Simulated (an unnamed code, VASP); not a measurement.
# In2Pt (Damiaoite): VASP beside the unnamed code

Aim: how closely do two programs agree when they are given the same cell, functional and k mesh? The cell comes out of the VASP series on this material, whose earlier steps may have relaxed, scaled or displaced it; both programs get it as it stands.

Method: plane waves, with VASP 6.6.1 beside it; relaxation of cell and atoms at PBEsol, in the unnamed code.

**1. The starting structure**

It takes space group Fm-3m (No. 225, cubic). The conventional cell has a = 6.373 Å, b = 6.373 Å, c = 6.373 Å, α = 90.00°, β = 90.00°, γ = 90.00°. Pt has 8 In at 2.76 Å nearest. Nearest to In lie 4 Pt at 2.76 Å. Farther neighbours are not listed.

Coordinates:

```cif
data_structure
_symmetry_space_group_name_H-M 'Fm-3m'
_symmetry_Int_Tables_number 225
_cell_length_a 6.3732
_cell_length_b 6.3732
_cell_length_c 6.3732
_cell_angle_alpha 90.000
_cell_angle_beta 90.000
_cell_angle_gamma 90.000
_cell_volume 258.87
loop_
_atom_site_label
_atom_site_type_symbol
_atom_site_symmetry_multiplicity
_atom_site_Wyckoff_symbol
_atom_site_fract_x
_atom_site_fract_y
_atom_site_fract_z
_atom_site_occupancy
Pt1 Pt 4 a 0.00000 0.00000 0.00000 1
In1 In 8 c 0.25000 0.25000 0.75000 1
```

**2. VASP: relaxation of cell and atoms, PBEsol**

The relaxed volume is the usual yardstick between codes: its relative difference is about their pressure difference at one cell divided by the bulk modulus.

Lines of VASP's logs that name or quote its potential files are left out.

Contents of INCAR:

```
SYSTEM = In2Pt
PREC = Accurate
ENCUT = 450
EDIFF = 1E-06
NELM = 100
ISMEAR = 1
SIGMA = 0.15
LREAL = .FALSE.
ALGO = Normal
GGA = PS
NBANDS = 24
LASPH = .TRUE.
LORBIT = 11
LWAVE = .FALSE.
LCHARG = .FALSE.
KPAR = 4
IBRION = 2
NSW = 50
ISIF = 3
EDIFFG = -0.006
```

Contents of POSCAR:

```
In2Pt
1.0
    0.0000000000      3.1866154703      3.1866154703
    3.1866154703      0.0000000000      3.1866154703
    3.1866154703      3.1866154703      0.0000000000
Pt In
1 2
Direct
    0.0000000000      0.0000000000      0.0000000000
    0.7500000000      0.7500000000      0.7500000000
    0.2500000000      0.2500000000      0.2500000000
```

Contents of KPOINTS:

```
Automatic mesh
0
Gamma
10 10 10
0 0 0
```

Potentials, in the order of the species: Pt and In_d (PBE family, release 64).

Launch:

```
$ mpirun -np 4 vasp_std
```

Numbers of over 12 decimals in the logs are rounded to 6 here.

The log of the run:

```text
[banner, memory and clock lines left out]
running    4 mpi-ranks, on    1 nodes
 distrk:  each k-point on    1 cores,    4 groups
 distr:  one band on    1 cores,    1 groups

 POSCAR found type information on POSCAR PtIn
 POSCAR found :  2 types and       3 ions
|                                                                             |
|               ----> ADVICE to this user running VASP <----                  |
|                                                                             |
|     You enforced a specific xc type in the INCAR file but a different       |
|     [... a line on the potential file left out ...]
|     I HOPE YOU KNOW WHAT YOU ARE DOING!                                     |
|                                                                             |

 LDA part: xc-table for (Slater+PW92), standard interpolation
 POSCAR, INCAR and KPOINTS ok, starting setup
 FFT: planning ... GRIDC
 FFT: planning ... GRID_SOFT
 FFT: planning ... GRID
 WAVECAR not read
 entering main loop
       N       E                     dE             d eps       ncg     rms          rms(c)
DAV:   1     0.304925935568E+03    0.30493E+03   -0.16282E+04  2280   0.186E+03
DAV:   2     0.102575829604E+02   -0.29467E+03   -0.28393E+03  2360   0.427E+02
DAV:   3    -0.141058065636E+02   -0.24363E+02   -0.23984E+02  2760   0.140E+02
DAV:   4    -0.147718696184E+02   -0.66606E+00   -0.66514E+00  2680   0.242E+01
DAV:   5    -0.148066259434E+02   -0.34756E-01   -0.34755E-01  3456   0.468E+00    0.834E+00
DAV:   6    -0.144787485057E+02    0.32788E+00   -0.79715E-01  2624   0.965E+00    0.355E+00
DAV:   7    -0.144021163817E+02    0.76632E-01   -0.11157E-01  3200   0.522E+00    0.177E+00
DAV:   8    -0.143850259701E+02    0.17090E-01   -0.39698E-02  2920   0.160E+00    0.413E-01
DAV:   9    -0.143841273391E+02    0.89863E-03   -0.45120E-03  3032   0.994E-01    0.116E-01
DAV:  10    -0.143841759608E+02   -0.48622E-04   -0.23677E-04  3320   0.194E-01    0.431E-02
DAV:  11    -0.143841873708E+02   -0.11410E-04   -0.24672E-05  2544   0.426E-02    0.508E-03
DAV:  12    -0.143841892374E+02   -0.18666E-05   -0.20429E-06  2360   0.106E-02    0.389E-03
DAV:  13    -0.143841891434E+02    0.93956E-07   -0.34506E-07  1696   0.434E-03
   1 F= -.14384189E+02 E0= -.14384222E+02  d E =-.143842E+02
 curvature:   0.00 expect dE= 0.000E+00 dE for cont linesearch  0.000E+00
 trial: gam= 0.00000 g(F)=  0.373E-46 g(S)=  0.673E-07 ort = 0.000E+00 (trialstep = 0.100E+01)
 search vector abs. value=  0.674E-07
 reached required accuracy - stopping structural energy minimisation
```

OUTCAR, selected parts (step 2):

```text
ion  position               nearest neighbor table
   1  0.000  0.000  0.000-   2 2.76   2 2.76   2 2.76   2 2.76   3 2.76   3 2.76   3 2.76   3 2.76

  LATTYP: Found a face centered cubic cell.
 ALAT       =     6.3732309406

 Subroutine GETGRP returns: Found 48 space group operations
 (whereof 48 operations were pure point group operations)

The static configuration has the point symmetry O_h .

 Found     47 irreducible k-points:

   k-points           NKPTS =     47   k-points in BZ     NKDIM =     47   number of bands    NBANDS=     24

   dimension x,y,z NGX =    32 NGY =   32 NGZ =   32
   dimension x,y,z NGXF=    64 NGYF=   64 NGZF=   64

   ENCUT  =  450.0 eV  33.07 Ry    5.75 a.u.   7.79  7.79  7.79*2*pi/ulx,y,z

   NELECT =      36.0000    total number of electrons

 k-points in reciprocal lattice and weights: Automatic mesh
   0.00000000  0.00000000  0.00000000       0.001
   0.10000000  0.00000000  0.00000000       0.008
   0.20000000  0.00000000  0.00000000       0.008
   0.30000000  0.00000000  0.00000000       0.008
   0.40000000  0.00000000  0.00000000       0.008
   0.50000000  0.00000000  0.00000000       0.004
   0.10000000  0.10000000  0.00000000       0.006
   0.20000000  0.10000000  0.00000000       0.024
   0.30000000  0.10000000  0.00000000       0.024
[...]
-0.30000000  0.40000000  0.20000000       0.024
  -0.30000000  0.50000000  0.20000000       0.012

 average (electrostatic) potential at core
       1 -65.3888       2 -92.5126       3 -92.5126

 E-fermi :   8.3261

 k-point     1 :       0.0000    0.0000    0.0000
  band No.  band energies     occupation
    ...
     12       4.1282      2.00000
     13       4.1282      2.00000
     14       4.1282      2.00000
     15       5.5149      2.00000
     16       5.5149      2.00000
     17       9.3391     -0.00000
     18      12.7763      0.00000
     19      12.7763      0.00000
     20      12.7763      0.00000
     21      13.0809      0.00000
    ...

 k-point     2 :       0.1000    0.0000    0.0000
  band No.  band energies     occupation
    ...
     12       3.9666      2.00000
     13       4.1790      2.00000
     14       4.1790      2.00000
     15       5.4896      2.00000
     16       5.4896      2.00000
     17       9.3488     -0.00000
     18      11.1171     -0.00000
     19      12.0589      0.00000
     20      12.0589      0.00000
     21      13.5492      0.00000
    ...

 k-point     3 :       0.2000    0.0000    0.0000
  band No.  band energies     occupation
    ...
     12       3.5669      2.00000
     13       4.3087      2.00000
     14       4.3087      2.00000
     15       5.4382      2.00000
     16       5.4382      2.00000
     17       8.3844      0.39425
     18      10.5798     -0.00000
     19      11.2406     -0.00000
     20      11.2406     -0.00000
     21      13.1697      0.00000
    ...

  Total       -0.0011812     -0.0011812     -0.0011812     -0.0000000      0.0000000      0.0000000
  in kB       -0.0292426     -0.0292426     -0.0292426     -0.0000000      0.0000000      0.0000000
  external PRESSURE =      -0.0292426 kB  Pullay stress =       0.0000000 kB

  energy-cutoff  :      450.00
  volume of cell :       64.72
      direct lattice vectors                 reciprocal lattice vectors
     0.000000000  3.186615470  3.186615470    -0.156906287  0.156906287  0.156906287
     3.186615470  0.000000000  3.186615470     0.156906287 -0.156906287  0.156906287
     3.186615470  3.186615470  0.000000000     0.156906287  0.156906287 -0.156906287

 POSITION                                       TOTAL-FORCE (eV/Angst)
 -----------------------------------------------------------------------------------
      0.00000      0.00000      0.00000         0.000000      0.000000     -0.000000
      4.77992      4.77992      4.77992         0.000000      0.000000      0.000000
      1.59331      1.59331      1.59331        -0.000000     -0.000000     -0.000000
 -----------------------------------------------------------------------------------
    total drift:                               -0.000000     -0.000000      0.000000

  FREE ENERGIE OF THE ION-ELECTRON SYSTEM (eV)
  ---------------------------------------------------
  free  energy   TOTEN  =       -14.3841891434 eV

  energy  without entropy=      -14.3842868726  energy(sigma->0) =      -14.38422172

 reached required accuracy - stopping structural energy minimisation

 total charge
# of ion       s       p       d       tot
------------------------------------------
    1        0.722   0.520   8.187   9.428
    2        0.847   0.705   9.895  11.448
    3        0.847   0.705   9.895  11.448
--------------------------------------------------
tot          2.416   1.930  27.978  32.324

[... 3 further parts left out ...]
```

**3. The unnamed code: relaxation of cell and atoms, PBEsol**

The unnamed code runs on its default PAW (the set named soft_2) files.

The same cell, functional, mesh and smearing now go to the unnamed code, which takes its cutoff from its data sets.

Contents of input.yaml:

```yaml
crystal:
  lattice:
    - [0.0, 3.1866154703, 3.1866154703]
    - [3.1866154703, 0.0, 3.1866154703]
    - [3.1866154703, 3.1866154703, 0.0]
  atoms:
    - { symbol: Pt, position: [0.0, 0.0, 0.0] }
    - { symbol: In, position: [0.75, 0.75, 0.75] }
    - { symbol: In, position: [0.25, 0.25, 0.25] }
hamiltonian:
  xc: pbesol
  pseudopotentials: { kind: paw }
kpoints:
  mp_grid: { grid: [10, 10, 10] }
scf:
  occupations: { method: methfessel_paxton, width: 0.15 }
relax:
  f_tol: 0.01
  max_steps: 60
  cell: { stress_tol: 0.05 }
output:
  forces: true
  stress: true
  write_density: true
  write_potential: true
  elf: true
  volumetric_format: npy
```

Launch:

```
$ dft run input.yaml --threads 4 --pin off --max-ram 9216MiB --backend cpu --events-out ev --progress --plain --runs-dir out
```

The log of the run:

```text
Engine: dft, x86_64-unknown-linux-gnu
Pseudopotentials: kind: paw
Pseudopotential: Pt, paw, valence charge 18, recommended cutoff 420 eV (normal), Pt.paw
Pseudopotential: In, paw, valence charge 13, recommended cutoff 420 eV (normal), In.paw
Functional definition: PBEsol
  exchange = pbesol_x
  correlation = pbesol_c
Crystal: 3 atoms, lattice volume = 64.717 Å³
Basis set: ecut = 420 eV, 1243 PW (Γ), exchange–correlation on 64×64×64 points (8 copies of the dense FFT grid, shifted against one another)
Bands: 27, of which v1, the nominal top of the filled ones, is band 22 counted from 1 (21 counted from 0)
Symmetry: 48 space group operations
Space group: Fm-3m (ITA 225), of the structure as read, at distance tolerance 4.0e-5 Å
k-points: 47 of 1000
Non-local potential: Pt, projectors of the file, l = 0: 3, l = 1: 2, l = 2: 2, l = 3: 1
Non-local potential: In, projectors of the file, l = 0: 2, l = 1: 2, l = 2: 2, l = 3: 2
PAW form: soft (Blöchl's): semilocal exchange-correlation on the pseudo side does not see the compensation charge
PAW frozen core: Pt, regenerated for the run's functional, and the local potential with it (the file was generated under x = pbe(κ = 0.804, μ = 0.219515), c = pbe(β = 0.066725))
PAW frozen core: In, regenerated for the run's functional, and the local potential with it (the file was generated under x = pbe(κ = 0.804, μ = 0.219515), c = pbe(β = 0.066725))
PAW one-centre angular grid: Pt, 590 points (default); XC on 64 Gauss nodes
PAW one-centre angular grid: In, 590 points (default); XC on 64 Gauss nodes
Initial density: superposition of atomic densities (neutral atoms: chi_scale 0, normalization atom), corrected by the library's trained network
Initial wavefunctions: pseudopotential atomic-orbital guess
Functional: x = pbesol(κ = 0.804, μ = 0.123457), c = pbesol(β = 0.046)
SCF iter   1: F=—  HF=-23436.091044 eV  |F-HF|=—  |Δ(HF+E_count)|=         —  Δρ=4.79e-3  dr2=1.37e-2  ethr=1.77e-3  ⟨swp⟩=5.6  Hψ=5069  notcnv=0
preconditioner: auto → LDOS  [metal: Δε(μ)=0.087 eV  Ē_g=13.982 eV  σ=0.150 eV  W_gap=0.43  n_scr=14 (ndim 8)  ℏωp=27.7 eV  f_vac=0.035  D(μ)=1.12/eV (n_scr^D=8)  β→1.0]
SCF iter   2: F=—  HF=-23436.090460 eV  |F-HF|=—  |Δ(HF+E_count)|=   5.84e-4  S|Δr|=    0.00e0  Δρ=3.96e-3  dr2=8.37e-3  ethr=3.11e-5  ⟨swp⟩=2.0  Hψ=2482  notcnv=0
SCF iter   3: F=—  HF=-23436.087170 eV  |F-HF|=—  |Δ(HF+E_count)|=   3.29e-3  S|Δr|=    0.00e0  Δρ=2.27e-4  dr2=2.32e-5  ethr=1.90e-5  ⟨swp⟩=2.0  Hψ=2059  notcnv=0
SCF iter   4: F=—  HF=-23436.087169 eV  |F-HF|=—  |Δ(HF+E_count)|=   8.91e-7  S|Δr|=    0.00e0  Δρ=2.07e-5  dr2=2.70e-7  ethr=5.27e-8  ⟨swp⟩=2.0  Hψ=2081  notcnv=0
SCF iter   5: F=-23436.087169 eV  HF=-23436.087169 eV  |F-HF|=6.67e-9  |Δ(HF+E_count)|=   1.10e-7  S|Δr|=    0.00e0  Δρ=5.37e-6  dr2=1.59e-8  ethr=2.27e-10  ⟨swp⟩=8.2  Hψ=7749  notcnv=0
SCF 1 converged in 5 iterations: F = -23436.087169 eV  dr2 = 1.59e-8
  greatest PAW one-centre occupation: 1.000 electrons in one spin orbital (limit 2), on the Pt atom at site 0 (counted from 0), in its partial waves of l = 0
relax step   1: F+E_penalty+E_count = -23436.08716919 eV  Δ(F+E_penalty+E_count) = +0.000e0 eV  max|allowed force component| = 3.084e-17 eV/Å  Δτ_max = 0.0000 Å  P = -0.081 GPa  Ω = 64.717 Å³  (5 SCF iters, dr2 threshold 1.00e-7 eV, accepted)
[...]
relax step   2: F+E_penalty+E_count = -23436.08719986 eV  Δ(F+E_penalty+E_count) = -3.067e-5 eV  max|allowed force component| = 7.710e-17 eV/Å  Δτ_max = 0.0000 Å  P = +0.122 GPa  Ω = 64.596 Å³  energy of the carried Pulay correction = +4.629e-5 eV  (4 SCF iters, dr2 threshold 1.63e-8 eV, rejected (line search))
[...]
relax step   3: F+E_penalty+E_count = -23436.08719975 eV  Δ(F+E_penalty+E_count) = -3.056e-5 eV  max|allowed force component| = 1.141e-16 eV/Å  Δτ_max = 0.0000 Å  P = -0.000 GPa  Ω = 64.669 Å³  energy of the carried Pulay correction = +1.841e-5 eV  (6 SCF iters, accepted)
[...]
relax step   4: F+E_penalty+E_count = -23436.08716812 eV  Δ(F+E_penalty+E_count) = +3.163e-5 eV  max|allowed force component| = 1.295e-16 eV/Å  Δτ_max = 0.0000 Å  P = +0.000 GPa  Ω = 64.669 Å³  stress off target by 1.10e-4 GPa  SCF on the basis re-selected at this cell (its energy is not comparable with the rows above)  (3 SCF iters)
basis re-selected at this cell: Δ(F+E_penalty+E_count) = +3.163e-5 eV, ΔP = +0.000 GPa vs the last step (what re-selecting the basis moved, of the pressure what is left beyond the Pulay correction that the steps carried, after the strain that the cell walked since its last selection, with what the two solves' SCF thresholds leave and, on support functions, any second-order correction that the steps lacked; it is no m [...]
SCF converged after 3 iterations
Stability not checked: this state was not tested for a lower state beside it, because cold or Methfessel-Paxton smearing, or corrected tetrahedra, fill the levels in a way that the test cannot read (fill_not_monotonic; see scf.lower_state_search)
Free energy (F): -23436.087168 eV
Harris-Foulkes:  -23436.087168 eV  (|F-HF|=3.27e-11)
Internal energy: -23436.087325 eV  (E = F + TS)
E sigma→0 (E₀):  -23436.087207 eV
Entropy (-TS):   0.000157 eV (0.052 meV/atom)
Fermi energy:    13.364591 eV
--- Per-component energies (eV) ---
  E_band       = -270.369652
  E_kinetic    = 1128.361932
  E_local      = -4337.434252  (includes V_loc(G=0)·N_el)
  E_nonlocal   = 939.573122
  E_hartree    = 1701.447732
  E_xc         = -688.750727
  E_vxc        = -504.232747  (∫ρ·V_xc dr)
  E_paw        = -17485.978652  (= ΣΔE_a)
  E_vpaw       = -899.533254  (= ΣTr[D̂ρ^β])
  E_aug_tail   = 0.000228  (compensation charges beyond the density's cutoff)
  E_ewald      = -4694.065493
  E_core_change = 0.758786  (= ΣΔE_core)
  E_smearing   = 0.000157  (= −TS)
  E_closure    = -0.000000  (closes the sum)
  Σ components = -23436.087168   (vs F -23436.087168, Δ=0.00e0)
--- Forces (eV/Å), atoms counted from 1 ---
  atom   1  Pt     0.00000000    -0.00000000    -0.00000000
  atom   2  In     0.00000000     0.00000000     0.00000000
  atom   3  In    -0.00000000    -0.00000000    -0.00000000
  max |Σ_I F_I| component: 3.70e-17 eV/Å
--- Stress (GPa, compression-positive) ---
        0.000110       0.000000       0.000000
        0.000000       0.000110       0.000000
        0.000000      -0.000000       0.000110
  P = ⅓ Tr σ = 0.0001 GPa (0.001 kbar)
--- Band table (eV; the first three rows and the last of 47) ---
  k-point 0: bands = [... 18 lower, 10.5445, 10.5445, 14.3806, 17.8176, 17.8176, 17.8176, 18.1242, 18.1242, ... 1 higher]
  k-point 1: bands = [... 18 lower, 10.5192, 10.5192, 14.3904, 16.1589, 17.1001, 17.1001, 18.5967, 18.6307, ... 1 higher]
  k-point 2: bands = [... 18 lower, 10.4678, 10.4678, 13.4246, 15.6224, 16.2808, 16.2808, 18.2116, 18.6195, ... 1 higher]
  k-point 46: bands = [... 18 lower, 10.3379, 10.6223, 10.6845, 11.0864, 12.3212, 17.1466, 18.8255, 19.2157, ... 1 higher]
--- Relaxed structure (3 steps of the walk, 2 accepted, 1 SCFs on fresh bases) ---
  F+E_penalty+E_count = -23436.08716812 eV   max|allowed force component| = 1.295e-16 eV/Å   (the final SCF, on the basis selected at the relaxed cell)
  cell:  # Å, volume = 64.6689 Å³
    - [0, 3.185824, 3.185824]
    - [3.185824, 0, 3.185824]
    - [3.185824, 3.185824, 0]
  atoms:
    - { symbol: Pt, position: [0, 0, 0] }
    - { symbol: In, position: [0.750000, 0.750000, 0.750000] }
    - { symbol: In, position: [0.25, 0.25, 0.25] }
```

Elapsed: 2.3 s, on 4 threads of Intel Xeon 6975P-C (Granite Rapids), shared host; peak memory 0.51 GiB.

**4. Differences**

Known differences besides the PAW data sets themselves: both relaxations stop at a tolerance, which leaves soft axes loose, and VASP keeps its plane-wave basis; the data sets hold 44 valence electrons in the unnamed code (default PAW (the set named soft_2) files) and 36 in VASP; the cutoff is 420 eV in the unnamed code and 450 eV in VASP; the unnamed code makes its cores anew for this functional, VASP keeps those of its PBE data sets; the unnamed code adds a Pulay correction to the stress that steers its cell, VASP none. Total energies have different zeros and are not compared.

The two programs side by side:

```csv
quantity,unnamed code,VASP,difference
volume (Å³),64.67,64.72,-0.07 %
"edge a after relaxation, in the typed setting (Å)",4.505,4.507,-0.03 %
```

The walks stopped with 0.00 GPa left in the unnamed code and 0.00 GPa in VASP; each walk ends within a tolerance, so the volume difference is uncertain by about these residues over the bulk modulus, most in soft cells.

**5. Results**

```
difference in volume (relaxation of cell and atoms, PBEsol) : -0.075 %
```

The difference in volume is -0.075 % (relaxation of cell and atoms, PBEsol), within the 1.2 % picked in this series as the mark of a large difference, as far as the stopping tolerances let one tell. How closely two codes agree says nothing of how well the functional describes the real material.

[Lines on the potential files, build, host, timing and source positions are cut from VASP's logs without a mark.]

[Logs are printed without paths, hosts, clocks, repeated set-up lines and the standing remarks that a program may print on its own settings, such as how far it seeks lower states.]

[Hosts, paths, dates, database ids (printed as entryN), source tags and the programs' standing remarks are cut or masked in the printed files.]
